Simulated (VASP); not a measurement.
# LaMg (Pm-3m) in VASP: single point with PBEsol

Aim: the single point of LaMg with PBEsol.

Program: VASP 6.6.1. These are calculated values, not measurements. Logs are shortened: lines on timing, memory, paths and dates and some standing lists are left out, and cuts for length are marked.

## 1. The cell of the first run

It takes space group Pm-3m (No. 221, cubic). Conventional cell: a = 3.965 Å, b = 3.965 Å, c = 3.965 Å, α = 90.00°, β = 90.00°, γ = 90.00°. Within 4.5 Å of La (site symmetry m-3m) lie 8 Mg at 3.43 Å and 6 La at 3.96 Å. Mg (site symmetry m-3m) has 8 La at 3.43 Å and 6 Mg at 3.96 Å within 4.5 Å.

## 2. Single point, PBEsol

INCAR

```
PREC = Accurate
ENCUT = 600
EDIFF = 1E-6
ISMEAR = 1
SIGMA = 0.05
LREAL = False
LASPH = True
NELM = 200
ALGO = Normal
ISIF = 2
LWAVE = False
LCHARG = False
GGA = PS
NBANDS = 14
GGA_COMPAT = False
LMAXMIX = 6
```

KPOINTS

```
Automatic mesh
0
Gamma
  8 8 8
```

POSCAR

```
LaMg
1.0
    3.9650000000      0.0000000000      0.0000000000
    0.0000000000      3.9650000000      0.0000000000
    0.0000000000      0.0000000000      3.9650000000
La Mg
1 1
Direct
    0.5000000000      0.5000000000      0.5000000000
    0.0000000000      0.0000000000      0.0000000000
```

Potentials or basis: VASP PAW PBE potentials, release 64 (La, Mg).

Launch:

```bash
$ cat potpaw_PBE.64/La/POTCAR potpaw_PBE.64/Mg/POTCAR > POTCAR
$ mpirun -np 1 vasp_std > vasp.out
```

OUTCAR:

```text
PREC = Accurate
   ENCUT = 600
   EDIFF = 1E-6
   ISMEAR = 1
   LREAL = False
   LASPH = True
   NELM = 200
   ISIF = 2
   GGA = PS

 ion  position               nearest neighbor table
   1  0.500  0.500  0.500-   2 3.43   2 3.43   2 3.43   2 3.43   2 3.43   2 3.43   2 3.43   2 3.43

   2  0.000  0.000  0.000-   1 3.43   1 3.43   1 3.43   1 3.43   1 3.43   1 3.43   1 3.43   1 3.43

  LATTYP: Found a simple cubic cell.
 ALAT       =     3.9650000000

  Lattice vectors:

 A1 = (   3.9650000000,   0.0000000000,   0.0000000000)
 A2 = (   0.0000000000,   3.9650000000,   0.0000000000)
 A3 = (   0.0000000000,   0.0000000000,   3.9650000000)

Analysis of symmetry for initial positions (statically):
=====================================================================
 Subroutine PRICEL returns:
 Original cell was already a primitive cell.

 Routine SETGRP: Setting up the symmetry group for a
 simple cubic supercell.

 Subroutine GETGRP returns: Found 48 space group operations
 (whereof 48 operations were pure point group operations)
 out of a pool of 48 trial point group operations.

The static configuration has the point symmetry O_h .

Analysis of symmetry for dynamics (positions and initial velocities):
=====================================================================
 Subroutine PRICEL returns:
 Original cell was already a primitive cell.

 Routine SETGRP: Setting up the symmetry group for a
 simple cubic supercell.

 Subroutine GETGRP returns: Found 48 space group operations
 (whereof 48 operations were pure point group operations)
 out of a pool of 48 trial point group operations.

The dynamic configuration has the point symmetry O_h .

 Subroutine INISYM returns: Found 48 space group operations
 (whereof 48 operations are pure point group operations),
 and found     1 'primitive' translations

----------------------------------------------------------------------------------------

                                     Primitive cell

  volume of cell :      62.3347

  direct lattice vectors                    reciprocal lattice vectors
     3.965000000  0.000000000  0.000000000     0.252206810  0.000000000  0.000000000
     0.000000000  3.965000000  0.000000000     0.000000000  0.252206810  0.000000000
     0.000000000  0.000000000  3.965000000     0.000000000  0.000000000  0.252206810

  length of vectors
     3.965000000  3.965000000  3.965000000     0.252206810  0.252206810  0.252206810

  position of ions in fractional coordinates (direct lattice)
     0.500000000  0.500000000  0.500000000
[... 91 lines left out ...]
   EMIN   =  10.00;   EMAX   =-10.00  energy-range for DOS
   EFERMI =   0.00;   METHOD = LEGACY
   ISMEAR =     1;   SIGMA  =   0.05  broadening in eV -4-tet -1-fermi 0-gaus
   EFERMI_NEDOS =   21; number of points for ismear=-14 and -15
   IALGO  =     38    algorithm
   IMIX   =      4    mixing-type and parameters
     AMIX     =   0.40;   BMIX     =  1.00
     AMIX_MAG =   1.60;   BMIX_MAG =  1.00
  volume/ion in A,a.u.               =      31.17       210.33
  Fermi-wavevector in a.u.,A,eV,Ry     =   0.970836  1.834615 12.823811  0.942523
  Thomas-Fermi vector in A             =   2.101004
   LORBIT       =      0    0 simple, 1 ext, 2 COOP (PROOUT), +10 PAW based schemes
   GGA     = PS    functional components
   LHFCALC =     F    Hartree Fock is set to
   AEXX    =    0.0000 exact exchange contribution
   IVDW    =     0    specifies the selected vdW correction
   LEPSILON=     F    determine dielectric tensor
   LRPA    =     F    only Hartree local field effects (RPA)
 non-spin polarized calculation
 Methfessel and Paxton  Order N= 1 SIGMA  =   0.05
  energy-cutoff  :      600.00
  volume of cell :       62.33
 maximum number of plane-waves:      2103
 NGX is ok and might be reduce to    32
   NGX = 15   NGY = 15   NGZ = 15

 number of electron      12.9999999 magnetization

 Free energy of the ion-electron system (eV)
  ---------------------------------------------------
  ext. energy  EPLUGINS =         0.00000000
  ---------------------------------------------------
  free energy    TOTEN  =        -7.22971071 eV

  energy without entropy =       -7.23005383  energy(sigma->0) =       -7.22982508

 E-fermi :   5.3926     XC(G=0):  -9.1131

 val. band max:        5.3761939350   @ k =   0.5000   0.2500   0.1250
 cond. band min:       5.4027543242   @ k =   0.3750   0.0000   0.0000
 fundamental gap:      0.0265603892
 Fermi energy:         5.3925630879

 k-point     1 :       0.0000    0.0000    0.0000
  band No.  band energies     occupation
      1     -27.5312      2.00000
      2     -10.9872      2.00000
      3     -10.9872      2.00000
      4     -10.9872      2.00000
      5       0.5700      2.00000
      6       4.7928      2.00000
      7       4.7928      2.00000
      8       7.0510      0.00000
      9       7.0510      0.00000
     10       7.0510      0.00000
     11       7.1340      0.00000
     12       7.1340      0.00000
     13       7.1340      0.00000
     14       7.3136      0.00000
[... 377 lines left out ...]
      1     -27.4632      2.00000
      2     -11.4089      2.00000
      3     -11.3326      2.00000
      4     -10.9699      2.00000
      5       2.7487      2.00000
      6       4.8207      2.00000
      7       5.3243      2.06587
      8       6.0312     -0.00000
      9       6.9962      0.00000
     10       7.0147      0.00000
     11       7.0883      0.00000
     12       7.2878      0.00000
     13       7.3195      0.00000
     14       7.4037      0.00000

 [... further k-points ...]

------------------------ aborting loop because EDIFF is reached ----------------------------------------

  FORCE on cell =-STRESS in cart. coord.  units (eV):
  Direction    XX          YY          ZZ          XY          YZ          ZX
  --------------------------------------------------------------------------------------
  -------------------------------------------------------------------------------------
  Total       -0.5684146     -0.5684146     -0.5684146      0.0000000     -0.0000000      0.0000000
  in kB      -14.6098649    -14.6098649    -14.6098649      0.0000000     -0.0000000      0.0000000
  external PRESSURE =     -14.6098649 kB  Pullay stress =       0.0000000 kB

 VOLUME and BASIS-vectors are now :
 -----------------------------------------------------------------------------
  energy-cutoff  :      600.00
  volume of cell :       62.33
      direct lattice vectors                 reciprocal lattice vectors
     3.965000000  0.000000000  0.000000000     0.252206810  0.000000000  0.000000000
     0.000000000  3.965000000  0.000000000     0.000000000  0.252206810  0.000000000
     0.000000000  0.000000000  3.965000000     0.000000000  0.000000000  0.252206810

 POSITION                                       TOTAL-FORCE (eV/Angst)
 -----------------------------------------------------------------------------------
      1.98250      1.98250      1.98250         0.000000      0.000000      0.000000
      0.00000      0.00000      0.00000         0.000000      0.000000      0.000000
 -----------------------------------------------------------------------------------
    total drift:                                0.000000     -0.000000     -0.000000

  FREE ENERGIE OF THE ION-ELECTRON SYSTEM (eV)
  ---------------------------------------------------
  free  energy   TOTEN  =        -7.2297107065 eV

  energy  without entropy=       -7.2300538286  energy(sigma->0) =       -7.22982508
```

OSZICAR:

```text
N       E                     dE             d eps       ncg     rms          rms(c)
DAV:   1     0.121195845017E+03    0.12120E+03   -0.50575E+03   980   0.117E+03
DAV:   2     0.426283686630E+01   -0.11693E+03   -0.11090E+03  1318   0.182E+02
DAV:   3    -0.618463027820E+01   -0.10447E+02   -0.10107E+02  1324   0.873E+01
DAV:   4    -0.728618783866E+01   -0.11016E+01   -0.10955E+01  1912   0.199E+01
DAV:   5    -0.730820528943E+01   -0.22017E-01   -0.22014E-01  1298   0.307E+00    0.201E+00
DAV:   6    -0.725365669273E+01    0.54549E-01   -0.86995E-02  1864   0.182E+00    0.123E+00
DAV:   7    -0.723072203402E+01    0.22935E-01   -0.39244E-02  1732   0.881E-01    0.277E-01
DAV:   8    -0.722945995701E+01    0.12621E-02   -0.39402E-03  1850   0.541E-01    0.634E-02
DAV:   9    -0.722958633176E+01   -0.12637E-03   -0.44770E-04  1442   0.141E-01    0.321E-02
DAV:  10    -0.722964885879E+01   -0.62527E-04   -0.21162E-04  1840   0.800E-02    0.289E-02
DAV:  11    -0.722962991708E+01    0.18942E-04   -0.24961E-05  1662   0.404E-02    0.377E-02
DAV:  12    -0.722970339628E+01   -0.73479E-04   -0.12879E-03  1324   0.247E-01    0.131E-02
DAV:  13    -0.722971041292E+01   -0.70166E-05   -0.57955E-05  1478   0.748E-02    0.450E-03
DAV:  14    -0.722971070651E+01   -0.29359E-06   -0.33234E-06  1560   0.108E-02
   1 F= -.72297107E+01 E0= -.72298251E+01  d E =0.343122E-03
```

It took 37 s on 1 thread of Intel Xeon Platinum 8259CL at 2.50GHz (Skylake/Cascade Lake), shared host; peak memory 0.21 GiB.

Results:

* Free energy: -7.2297 eV
* Pressure: -1.5 GPa
* Band gap on the k mesh: zero (an odd number of electrons rules out a gap without spin polarisation)

Caveat: the PAW data sets were made with another functional, which shifts forces and pressure a little; spin-orbit coupling is left out, which moves the levels of the heavy elements.
